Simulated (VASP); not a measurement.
# CrAgO2 (R-3m) in VASP: further runs

The runs below take CrAgO2 through single point, with r2SCAN+U.

Program: VASP 6.6.1. These are calculated values, not measurements. Logs are shortened: lines on timing, memory, paths and dates and some standing lists are left out, and cuts for length are marked.

## 1. The cell of the first run

The structure is trigonal, space group R-3m (No. 166). The conventional cell has a = 2.985 Å, b = 2.985 Å, c = 18.510 Å, α = 90.00°, β = 90.00°, γ = 120.00°. Within 2.6 Å of Cr (site symmetry -3m) lie 6 O at 2.00 Å. Within 2.7 Å of Ag (site symmetry -3m) lie 2 O at 2.07 Å. Within 2.7 Å of O (site symmetry 3m) lie 3 Cr at 2.00 Å and 1 Ag at 2.07 Å and 3 O at 2.66 Å.

## 2. Single point, r2SCAN+U, collinear spin, ferromagnetic start

POSCAR reads:

```
CrAgO2
1.0
    1.4925004200      0.8616955200      6.1699979900
   -1.4925004200      0.8616955200      6.1699979900
    0.0000000000     -1.7233910300      6.1699979900
Cr Ag O
1 1 2
Direct
    0.5000000000      0.5000000000      0.5000000000
    0.0000000000      0.0000000000      0.0000000000
    0.1119000000      0.1119000000      0.1119000000
    0.8881000000      0.8881000000      0.8881000000
```

INCAR.step1 reads:

```
SYSTEM = CrAgO2
  ALGO = Normal
  EDIFF = 1E-4
  ENCUT = 520
  GGA = PE
  ISMEAR = 0
  ISPIN = 2
  LASPH = .True.
  LCHARG = .False.
  LDAU = .True.
  LDAUJ = 0 0 0
  LDAUL = 2 -1 -1
  LDAUTYPE = 2
  LDAUU = 3 0 0
  LMAXMIX = 4
  LREAL = .False.
  LWAVE = .True.
  MAGMOM = 3 0 0 0
  NBANDS = 30
  NELM = 150
  PREC = Accurate
  SIGMA = 0.05
```

INCAR.step2 reads:

```
SYSTEM = CrAgO2
  ALGO = Normal
  EDIFF = 1E-6
  ENCUT = 520
  ISIF = 2
  ISMEAR = 0
  ISPIN = 2
  ISTART = 1
  LASPH = .True.
  LCHARG = .False.
  LDAU = .True.
  LDAUJ = 0 0 0
  LDAUL = 2 -1 -1
  LDAUPRINT = 1
  LDAUTYPE = 2
  LDAUU = 3 0 0
  LMAXMIX = 4
  LMIXTAU = .True.
  LORBIT = 11
  LREAL = .False.
  LWAVE = .False.
  MAGMOM = 3 0 0 0
  METAGGA = R2SCAN
  NBANDS = 30
  NELM = 150
  PREC = Accurate
  SIGMA = 0.05
```

KPOINTS reads:

```
k-points
0
Gamma
  7 7 7
  0 0 0
```

Potentials or basis: VASP PAW PBE potentials, release 64 (Cr_pv, Ag, O).

Launch:

```console
$ cat potpaw_PBE.64/Cr_pv/POTCAR potpaw_PBE.64/Ag/POTCAR potpaw_PBE.64/O/POTCAR > POTCAR
$ cp INCAR.step1 INCAR
$ mpirun -np 1 vasp_std > vasp.out
$ cp INCAR.step2 INCAR
$ mpirun -np 1 vasp_std > vasp.out
```

OUTCAR:

```text
SYSTEM = CrAgO2
   EDIFF = 1E-6
   ENCUT = 520
   ISIF = 2
   ISMEAR = 0
   ISPIN = 2
   ISTART = 1
   LASPH = .True.
   LORBIT = 11
   LREAL = .False.
   METAGGA = R2SCAN
   NELM = 150
   PREC = Accurate

 ion  position               nearest neighbor table
   1  0.500  0.500  0.500-   3 2.00   4 2.00   3 2.00   3 2.00   4 2.00   4 2.00
   2  0.000  0.000  0.000-   3 2.07   4 2.07
   3  0.112  0.112  0.112-   1 2.00   1 2.00   1 2.00   2 2.07
   4  0.888  0.888  0.888-   1 2.00   1 2.00   1 2.00   2 2.07

  LATTYP: Found a trigonal (rhomboedric) cell.
 ALAT       =     6.4061651453
 COS(alpha) =     0.8914417941

  Lattice vectors:

 A1 = (   1.4925004200,   0.8616955200,   6.1699979900)
 A2 = (  -1.4925004200,   0.8616955200,   6.1699979900)
 A3 = (   0.0000000000,  -1.7233910300,   6.1699979900)

Analysis of symmetry for initial positions (statically):
=====================================================================
 Subroutine PRICEL returns:
 Original cell was already a primitive cell.

 Routine SETGRP: Setting up the symmetry group for a
 trigonal (rhombohedral) supercell.

 Subroutine GETGRP returns: Found 12 space group operations
 (whereof 12 operations were pure point group operations)
 out of a pool of 12 trial point group operations.

The static configuration has the point symmetry D_3d.

Analysis of symmetry for dynamics (positions and initial velocities):
=====================================================================
 Subroutine PRICEL returns:
 Original cell was already a primitive cell.

 Routine SETGRP: Setting up the symmetry group for a
 trigonal (rhombohedral) supercell.

 Subroutine GETGRP returns: Found 12 space group operations
 (whereof 12 operations were pure point group operations)
 out of a pool of 12 trial point group operations.

[... 184 lines left out ...]
  o =  0.0469  v =  0.0000  0.0000  0.0000  0.0000  0.0000 -0.7656  0.0000 -0.0000 -0.6433  0.0000      0.0000  0.0000  0.0000  0.0000  0.0000  0.0000  0.0000  0.0000  0.0000  0.0000
  o =  0.2124  v =  0.0000  0.0000  0.0000  0.0000  0.0000  0.0000 -0.7656 -0.0000 -0.0000  0.6433      0.0000  0.0000  0.0000  0.0000  0.0000  0.0000  0.0000  0.0000  0.0000  0.0000
  o =  0.2124  v =  0.0000  0.0000  0.0000  0.0000  0.0000  0.6433  0.0000 -0.0000 -0.7656  0.0000      0.0000  0.0000  0.0000  0.0000  0.0000  0.0000  0.0000  0.0000  0.0000  0.0000
  o =  0.2903  v =  0.0000 -0.7991  0.0000 -0.0000  0.6013  0.0000  0.0000  0.0000  0.0000  0.0000      0.0000  0.0000  0.0000  0.0000  0.0000  0.0000  0.0000  0.0000  0.0000  0.0000
  o =  0.2903  v =  0.6013  0.0000  0.0000 -0.7991 -0.0000  0.0000  0.0000  0.0000  0.0000  0.0000      0.0000  0.0000  0.0000  0.0000  0.0000  0.0000  0.0000  0.0000  0.0000  0.0000
  o =  0.9507  v =  0.0000 -0.0000 -1.0000 -0.0000 -0.0000  0.0000  0.0000  0.0000  0.0000  0.0000      0.0000  0.0000  0.0000  0.0000  0.0000  0.0000  0.0000  0.0000  0.0000  0.0000
  o =  0.9551  v =  0.0000 -0.6013  0.0000 -0.0000 -0.7991  0.0000  0.0000  0.0000  0.0000  0.0000      0.0000  0.0000  0.0000  0.0000  0.0000  0.0000  0.0000  0.0000  0.0000  0.0000
  o =  0.9551  v = -0.7991  0.0000  0.0000 -0.6013 -0.0000  0.0000  0.0000  0.0000  0.0000  0.0000      0.0000  0.0000  0.0000  0.0000  0.0000  0.0000  0.0000  0.0000  0.0000  0.0000

 number of electron      34.9999997 magnetization       2.9999998

 Free energy of the ion-electron system (eV)
  ---------------------------------------------------
  ext. energy  EPLUGINS =         0.00000000
  ---------------------------------------------------
  free energy    TOTEN  =       -53.44340126 eV

  energy without entropy =      -53.44340126  energy(sigma->0) =      -53.44340126

 E-fermi :   5.9715     XC(G=0): -12.3791

 val. band max:        5.6479717784   @ k =  -0.4286   0.4286   0.0000
 cond. band min:       7.3657195045   @ k =   0.0000   0.0000   0.0000
 fundamental gap:      1.7177477261
 Fermi energy:         5.9714888584

 spin component 1

 k-point     1 :       0.0000    0.0000    0.0000
  band No.  band energies     occupation
      1     -39.9511      1.00000
      2     -39.8811      1.00000
      3     -39.8811      1.00000
      4     -14.4218      1.00000
      5     -12.9496      1.00000
      6      -1.8704      1.00000
[... 1529 lines left out ...]
     28      21.4204      0.00000
     29      21.8039      0.00000

 [... further k-points ...]

 [bands above 29 left out]

------------------------ aborting loop because EDIFF is reached ----------------------------------------

  FORCE on cell =-STRESS in cart. coord.  units (eV):
  Direction    XX          YY          ZZ          XY          YZ          ZX
  --------------------------------------------------------------------------------------
  -------------------------------------------------------------------------------------
  Total        1.3098834      1.3098834      1.1141822      0.0000000      0.0000000      0.0000000
  in kB       44.0797019     44.0797016     37.4940398      0.0000000      0.0000000      0.0000000
  external PRESSURE =      41.8844811 kB  Pullay stress =       0.0000000 kB

 VOLUME and BASIS-vectors are now :
 -----------------------------------------------------------------------------
  energy-cutoff  :      520.00
  volume of cell :       47.61
      direct lattice vectors                 reciprocal lattice vectors
     1.492500420  0.861695520  6.169997990     0.335008281  0.193417122  0.054024869
    -1.492500420  0.861695520  6.169997990    -0.335008281  0.193417122  0.054024869
     0.000000000 -1.723391030  6.169997990     0.000000000 -0.386834244  0.054024869

 POSITION                                       TOTAL-FORCE (eV/Angst)
 -----------------------------------------------------------------------------------
      0.00000      0.00000      9.25500         0.000000     -0.000000     -0.000000
      0.00000      0.00000      0.00000        -0.000000     -0.000000     -0.000000
      0.00000      0.00000      2.07127        -0.000000      0.000000      0.133360
      0.00000      0.00000     16.43873        -0.000000     -0.000000     -0.133360
 -----------------------------------------------------------------------------------
    total drift:                               -0.000000      0.000000     -0.000000

  FREE ENERGIE OF THE ION-ELECTRON SYSTEM (eV)
  ---------------------------------------------------
  free  energy   TOTEN  =       -53.4434012618 eV

  energy  without entropy=      -53.4434012618  energy(sigma->0) =      -53.44340126

 total charge

# of ion       s       p       d       tot
------------------------------------------
    1        0.437   6.341   3.968  10.745
    2        0.417   0.267   9.200   9.884
    3        1.560   3.523   0.000   5.083
    4        1.560   3.523   0.000   5.083
--------------------------------------------------
tot          3.973  13.654  13.168  30.795

 magnetization (x)

# of ion       s       p       d       tot
------------------------------------------
    1        0.048   0.027   2.880   2.955
    2        0.014   0.007  -0.002   0.019
    3       -0.001  -0.021   0.000  -0.022
    4       -0.001  -0.021   0.000  -0.022
--------------------------------------------------
tot          0.060  -0.008   2.878   2.930
```

OSZICAR.step1:

```text
N       E                     dE             d eps       ncg     rms          rms(c)
DAV:   1     0.340034314395E+03    0.34003E+03   -0.18501E+04  5304   0.125E+03
DAV:   2    -0.944429126892E+01   -0.34948E+03   -0.32866E+03  5612   0.363E+02
DAV:   3    -0.298917605816E+02   -0.20447E+02   -0.20166E+02  6212   0.964E+01
DAV:   4    -0.300973141223E+02   -0.20555E+00   -0.20497E+00  5816   0.100E+01
DAV:   5    -0.300995924091E+02   -0.22783E-02   -0.22782E-02  5596   0.107E+00    0.245E+01
DAV:   6    -0.268611918842E+02    0.32384E+01   -0.27595E+01  7054   0.485E+01    0.181E+01
DAV:   7    -0.258281123085E+02    0.10331E+01   -0.59045E+00  5928   0.382E+01    0.112E+01
DAV:   8    -0.258394891146E+02   -0.11377E-01   -0.56243E-01  5880   0.477E+00    0.591E+00
DAV:   9    -0.258165313462E+02    0.22958E-01   -0.12404E-01  6172   0.512E+00    0.873E-01
DAV:  10    -0.258154806143E+02    0.10507E-02   -0.35297E-02  5598   0.181E+00    0.363E-01
DAV:  11    -0.258159642180E+02   -0.48360E-03   -0.27587E-03  5728   0.355E-01    0.185E-01
DAV:  12    -0.258160812612E+02   -0.11704E-03   -0.16027E-04  4808   0.109E-01    0.821E-02
DAV:  13    -0.258160930542E+02   -0.11793E-04   -0.68702E-05  2994   0.700E-02
   1 F= -.25816093E+02 E0= -.25816093E+02  d E =-.814598E-13  mag=     2.9999
```

Run time: 17 min. Hardware: 1 thread of Intel Xeon Platinum 8488C (Sapphire Rapids), shared host; peak memory 0.52 GiB.

Results:

```
Free energy                                           : -53.4434 eV
Pressure                                              : 4.2 GPa
Largest force                                         : 0.133 eV/Å
Band gap on the k mesh                                : 1.72 eV (least direct gap 1.75 eV)
Net moment                                            : 3.00 μB per cell
Site moments                                          : Cr +2.96; Ag +0.02; O -0.02 μB
Valence electrons inside the program's atomic spheres : Cr 10.74; Ag 9.88; O 5.08
```

Forces in eV/Å, atoms in the order of the input:
```
Cr   0.000  0.000  0.000
Ag   0.000  0.000  0.000
O    0.000  0.000  0.133
O    0.000  0.000 -0.133
```

Stress tensor (GPa, compression positive):
```
4.41 0.00 0.00
0.00 4.41 0.00
0.00 0.00 3.75
```

Levels at points of the mesh, in eV from the valence-band top:
Spin up:
| k point | band 16 | band 17 | band 18 | band 19 | band 20 | band 21 | band 22 | band 23 |
| --- | --- | --- | --- | --- | --- | --- | --- | --- |
| (0.00, 0.00, 0.00) | -1.83 | -1.72 | -1.72 | -1.66 | 1.72 | 2.57 | 4.40 | 4.40 |
Spin down:
| k point | band 12 | band 13 | band 14 | band 15 | band 16 | band 17 | band 18 | band 19 | band 20 | band 21 |
| --- | --- | --- | --- | --- | --- | --- | --- | --- | --- | --- |
| (0.00, 0.00, 0.00) | -2.91 | -2.31 | -2.31 | -1.76 | -1.76 | 2.14 | 4.58 | 4.58 | 5.40 | 6.15 |

Eigenvalues of the final occupation matrices:
```tsv
site	spin	trace	eigenvalues
site 1 d	1	3.44	0.29 0.29 0.95 0.96 0.96
site 1 d	2	0.56	0.04 0.05 0.05 0.21 0.21
```

Caveat: the cell stands under pressure; the PAW data sets were made with another functional, which shifts forces and pressure a little; a cell with one magnetic atom can't hold antiferromagnetic order, which such compounds often take.

## 3. Single point, r2SCAN+U, collinear spin, ferromagnetic start

POSCAR is that of step 2.

INCAR.step1 reads:

```
PREC = Accurate ; ENCUT = 520
ISMEAR = 0 ; SIGMA = 0.05
LREAL = F ; LASPH = T
NELM = 150 ; ISPIN = 2
MAGMOM = 3 0 0 0 ; LMAXMIX = 4
LDAU = T ; LDAUTYPE = 2
LDAUL = 2 -1 -1 ; LDAUU = 3 0 0
LDAUJ = 0 0 0 ; NBANDS = 30
GGA = PE ; ALGO = Normal
EDIFF = 1E-4 ; LWAVE = T
LCHARG = F
```

INCAR.step2 reads:

```
PREC = Accurate ; ENCUT = 520
EDIFF = 1E-6 ; ISMEAR = 0
SIGMA = 0.05 ; LREAL = F
LASPH = T ; NELM = 150
ALGO = Normal ; ISIF = 2
LWAVE = F ; LCHARG = T
ISPIN = 2 ; MAGMOM = 3 0 0 0
LORBIT = 11 ; LMAXMIX = 4
LDAU = T ; LDAUTYPE = 2
LDAUL = 2 -1 -1 ; LDAUU = 3 0 0
LDAUJ = 0 0 0 ; LDAUPRINT = 1
METAGGA = R2SCAN ; LMIXTAU = T
LELF = T ; LVHAR = T
NBANDS = 30 ; ISTART = 1
```

KPOINTS reads:

```
Automatic mesh
0
Gamma
  7 7 7
```

Potentials or basis: VASP PAW PBE potentials, release 64 (Cr_pv, Ag, O).

Launch:

```console
$ cat potpaw_PBE.64/Cr_pv/POTCAR potpaw_PBE.64/Ag/POTCAR potpaw_PBE.64/O/POTCAR > POTCAR
$ cp INCAR.step1 INCAR
$ mpirun -np 1 vasp_std > vasp.out
$ cp INCAR.step2 INCAR
$ mpirun -np 1 vasp_std > vasp.out
```

OUTCAR:

```text
PREC = Accurate
   ENCUT = 520
   EDIFF = 1E-6
   ISMEAR = 0
   LREAL = F
   LASPH = T
   NELM = 150
   ISIF = 2
   ISPIN = 2
   LORBIT = 11
   METAGGA = R2SCAN
   ISTART = 1

 ion  position               nearest neighbor table
   1  0.500  0.500  0.500-   3 2.00   4 2.00   3 2.00   3 2.00   4 2.00   4 2.00
   2  0.000  0.000  0.000-   3 2.07   4 2.07
   3  0.112  0.112  0.112-   1 2.00   1 2.00   1 2.00   2 2.07
   4  0.888  0.888  0.888-   1 2.00   1 2.00   1 2.00   2 2.07

  LATTYP: Found a trigonal (rhomboedric) cell.
 ALAT       =     6.4061651453
 COS(alpha) =     0.8914417941
[... 1803 lines left out ...]
      direct lattice vectors                 reciprocal lattice vectors
     1.492500420  0.861695520  6.169997990     0.335008281  0.193417122  0.054024869
    -1.492500420  0.861695520  6.169997990    -0.335008281  0.193417122  0.054024869
     0.000000000 -1.723391030  6.169997990     0.000000000 -0.386834244  0.054024869

 POSITION                                       TOTAL-FORCE (eV/Angst)
 -----------------------------------------------------------------------------------
      0.00000      0.00000      9.25500         0.000000     -0.000000     -0.000000
      0.00000      0.00000      0.00000        -0.000000     -0.000000     -0.000000
      0.00000      0.00000      2.07127        -0.000000      0.000000      0.133360
      0.00000      0.00000     16.43873        -0.000000     -0.000000     -0.133360
 -----------------------------------------------------------------------------------
    total drift:                               -0.000000      0.000000     -0.000000

  FREE ENERGIE OF THE ION-ELECTRON SYSTEM (eV)
  ---------------------------------------------------
  free  energy   TOTEN  =       -53.4434012618 eV

  energy  without entropy=      -53.4434012618  energy(sigma->0) =      -53.44340126

 total charge

# of ion       s       p       d       tot
------------------------------------------
    1        0.437   6.341   3.968  10.745
    2        0.417   0.267   9.200   9.884
    3        1.560   3.523   0.000   5.083
    4        1.560   3.523   0.000   5.083
--------------------------------------------------
tot          3.973  13.654  13.168  30.795

 magnetization (x)

# of ion       s       p       d       tot
------------------------------------------
    1        0.048   0.027   2.880   2.955
    2        0.014   0.007  -0.002   0.019
    3       -0.001  -0.021   0.000  -0.022
    4       -0.001  -0.021   0.000  -0.022
--------------------------------------------------
tot          0.060  -0.008   2.878   2.930
```

Run time: 17 min. Hardware: 1 thread of Intel Xeon Platinum 8488C (Sapphire Rapids), shared host; peak memory 0.52 GiB.

Results:

* Free energy: -53.4434 eV
* Pressure: 4.2 GPa
* Largest force: 0.133 eV/Å
* Band gap on the k mesh: 1.72 eV (least direct gap 1.75 eV)
* Net moment: 3.00 μB per cell
* Site moments: Cr +2.96; Ag +0.02; O -0.02 μB
* Valence electrons inside the program's atomic spheres: Cr 10.74; Ag 9.88; O 5.08

Forces on the atoms (eV/Å):
```
Cr   0.000  0.000  0.000
Ag   0.000  0.000  0.000
O    0.000  0.000  0.133
O    0.000  0.000 -0.133
```

Stress tensor (GPa, compression positive):
```
4.41 0.00 0.00
0.00 4.41 0.00
0.00 0.00 3.75
```

Eigenvalues of the final occupation matrices:
```csv
site,spin,trace,eigenvalues
site 1 d,1,3.44,0.29 0.29 0.95 0.96 0.96
site 1 d,2,0.56,0.04 0.05 0.05 0.21 0.21
```

Caveat: the cell stands under pressure; the PAW data sets were made with another functional, which shifts forces and pressure a little; a cell with one magnetic atom can't hold antiferromagnetic order, which such compounds often take.
